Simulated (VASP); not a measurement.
# Hf2Zr3 in VASP: further runs, part 2 of 2

VASP 6.6.1.

## Step 4: Core levels, revPBE+D4+U

INCAR

```
PREC = Accurate ; ENCUT = 500
EDIFF = 1E-6 ; ISMEAR = 0
SIGMA = 0.1 ; LREAL = F
LASPH = T ; NELM = 60
ALGO = Normal ; ISIF = 2
LWAVE = F ; LCHARG = F
LMAXMIX = 4 ; LDAU = T
LDAUTYPE = 2 ; LDAUL = 2 2
LDAUU = 8 7 ; LDAUJ = 0 0
LDAUPRINT = 1 ; LDIPOL = T
IDIPOL = 3 ; DIPOL = 0.5 0.5 0.501
GGA = RE ; IVDW = 13
ICORELEVEL = 1
```

KPOINTS

```
Automatic mesh
0
Gamma
  10 10 1
```

POSCAR

```
Hf2Zr3
1.0
    3.2188335234      0.0000000000      0.0000000000
   -1.6094167617      2.7875916018      0.0000000000
    0.0000000000      0.0000000000     25.2001790372
Zr Hf
3 2
Direct
   -0.0068060000     -0.0049010000      0.2991490000
   -0.0047540000      0.0191370000      0.5008590000
   -0.0041420000     -0.0126630000      0.7051770000
    0.2773470000      0.6301670000      0.3977670000
    0.3346060000      0.6960540000      0.6007660000
```

Potentials or basis: VASP PAW PBE potentials, release 64 (Zr_sv, Hf).

Launch:

```console
cat potpaw_PBE.64/Zr_sv/POTCAR potpaw_PBE.64/Hf/POTCAR > POTCAR
mpirun -np 1 vasp_std > vasp.out
```

OUTCAR:

```text
PREC = Accurate
   ENCUT = 500
   EDIFF = 1E-6
   ISMEAR = 0
   LREAL = F
   LASPH = T
   NELM = 60
   ISIF = 2
   GGA = RE
   IVDW = 13

 ion  position               nearest neighbor table
   1  0.993  0.995  0.299-   4 3.05   4 3.08   4 3.19
   2  0.995  0.019  0.501-   4 3.11   5 3.12   5 3.12   5 3.15   4 3.21   4 3.28
   3  0.996  0.987  0.705-   5 3.16   5 3.22   5 3.29
   4  0.277  0.630  0.398-   1 3.05   1 3.08   2 3.11   1 3.19   2 3.21   2 3.28
   5  0.335  0.696  0.601-   2 3.12   2 3.12   2 3.15   3 3.16   3 3.22   3 3.29

  LATTYP: Found a hexagonal cell.
 ALAT       =     3.2188335234
 C/A-ratio  =     7.8289786825

[... 672 lines left out ...]
  -------------------------------------------------------------------------------------
  Total      15.12397    15.67133    13.80555    -0.69584     0.24855     0.02655
  in kB     107.16303   111.04145    97.82118    -4.93046     1.76114     0.18810
  external pressure =      105.34 kB  Pullay stress =        0.00 kB

 VOLUME and BASIS-vectors are now :
 -----------------------------------------------------------------------------
  energy-cutoff  :      500.00
  volume of cell :      226.12
      direct lattice vectors                 reciprocal lattice vectors
     3.218833523  0.000000000  0.000000000     0.310671550  0.179366303  0.000000000
    -1.609416762  2.787591602  0.000000000     0.000000000  0.358732606  0.000000000
     0.000000000  0.000000000 25.200179037     0.000000000  0.000000000  0.039682258

 POSITION                                       TOTAL-FORCE (eV/Angst)
 -----------------------------------------------------------------------------------
      1.59540      2.77393      7.53861        -0.223565     -0.188355     -1.581832
      3.17273      0.05335     12.62174        -0.067692     -0.190798     -0.227582
      1.61646      2.75229     17.77059        -0.104707      0.201255      0.801037
     -0.12147      1.75665     10.02380         0.306384      0.428725      0.155398
     -0.04320      1.94031     15.13941         0.089580     -0.250827      0.852980
 -----------------------------------------------------------------------------------
    total drift:                                0.000021      0.000030      0.000185

  FREE ENERGIE OF THE ION-ELECTRON SYSTEM (eV)
  ---------------------------------------------------
  free  energy   TOTEN  =       -18.5939765017 eV

  energy  without entropy=      -18.5759624302  energy(sigma->0) =      -18.58496947

 vacuum level on the upper side and lower side of the slab         6.353         6.658
```

Wall time 3 min (1 thread of Intel Xeon 6975P-C (Granite Rapids), shared host); peak memory 0.48 GiB.

What came out:

| Quantity | Value |
| --- | --- |
| Free energy | -18.5940 eV |
| Largest force | 1.609 eV/Å |
| Band gap on the k mesh | none (metal or under the smearing width) |
| Dispersion energy per atom | -0.218 eV |

Forces in eV/Å, atoms in the order of the input:
```
Zr  -0.224 -0.188 -1.582
Zr  -0.068 -0.191 -0.228
Zr  -0.105  0.201  0.801
Hf   0.306  0.429  0.155
Hf   0.090 -0.251  0.853
```

Eigenvalues of the final occupation matrices:
```csv
site,spin,trace,eigenvalues
site 1 d,1,0.61,0.09 0.09 0.10 0.16 0.17
site 1 d,2,0.61,0.09 0.09 0.10 0.16 0.17
site 2 d,1,0.63,0.10 0.10 0.13 0.14 0.15
site 2 d,2,0.63,0.10 0.10 0.13 0.14 0.15
site 3 d,1,0.59,0.07 0.08 0.09 0.17 0.17
site 3 d,2,0.59,0.07 0.08 0.09 0.17 0.17
site 4 d,1,0.74,0.12 0.12 0.15 0.16 0.18
site 4 d,2,0.74,0.12 0.12 0.15 0.16 0.18
site 5 d,1,0.73,0.12 0.12 0.15 0.16 0.18
site 5 d,2,0.73,0.12 0.12 0.15 0.16 0.18
```

Core levels (eV, on the scale of the bands):
```tsv
atom	levels
1 Zr	1s -17816.2, 2s -2463.6, 2p -2196.1, 3s -398.9, 3p -311.7, 3d -168.8
2 Zr	1s -17815.7, 2s -2463.1, 2p -2195.6, 3s -398.4, 3p -311.3, 3d -168.4
3 Zr	1s -17816.4, 2s -2463.8, 2p -2196.3, 3s -399.0, 3p -311.9, 3d -169.0
4 Hf	1s -65255.3, 2s -11154.0, 2p -9791.2, 3s -2537.3, 3p -2130.4, 3d -1649.5, 4s -506.9, 4p -373.4, 4d -201.1, 4f -11.4, 5s -61.4, 5p -29.9
5 Hf	1s -65255.5, 2s -11154.1, 2p -9791.3, 3s -2537.5, 3p -2130.6, 3d -1649.7, 4s -507.0, 4p -373.6, 4d -201.3, 4f -11.5, 5s -61.5, 5p -30.0
```

Caveat: the PAW data sets were made with another functional, which shifts forces and pressure a little; U without spin polarisation on a metal has little footing; the U is typed as a test and isn't derived for this compound.

## Step 5: The runs side by side

| task | level | potentials or basis | spin | U | cell | k mesh | cutoff (eV) | smearing | further INCAR settings | gap on the mesh (eV) | largest force (eV/Å) | work function (eV) |
| --- | --- | --- | --- | --- | --- | --- | --- | --- | --- | --- | --- | --- |
| work function | PBE | VASP PAW PBE potentials, release 64 (Zr_sv, Hf_pv) | off | - | the (0 0 1) slab of HfZr, cut from the database cell, not relaxed | 10 × 10 × 1 | 520 | gaussian 0.05 eV | ALGO = Normal; EDIFF = 1e-07 | none | 0.74 | 4.28 |
| work function | RPBE+U | VASP PAW PBE potentials, release 64 (Zr_sv, Hf_pv) | SOC, no magnetisation | Hf d U = 4.5 eV, Zr d U = 2 eV | the (0 0 1) slab of HfZr, cut from the database cell, not relaxed | 7 × 7 × 1 | 520 | fermi-dirac 0.05 eV | ALGO = Normal; EDIFF = 1e-06 | - | 0.70 | 4.21 |
| core levels | revPBE+D4+U | VASP PAW PBE potentials, release 64 (Zr_sv, Hf) | off | Hf d U = 7 eV, Zr d U = 8 eV | the (0 0 1) slab of HfZr, cut from the database cell, not relaxed; atoms moved at random, drawn with an rms of 0.15 Å | 10 × 10 × 1 | 500 | gaussian 0.1 eV | ALGO = Normal; EDIFF = 1e-06 | none | 1.61 | - |

Caveats: the PAW data sets were made with another functional, which shifts forces and pressure a little (some runs); the U is typed as a test and isn't derived for this compound (some runs); U without spin polarisation on a metal has little footing (some runs).

Absolute energies hang on the potentials; compare differences alone.
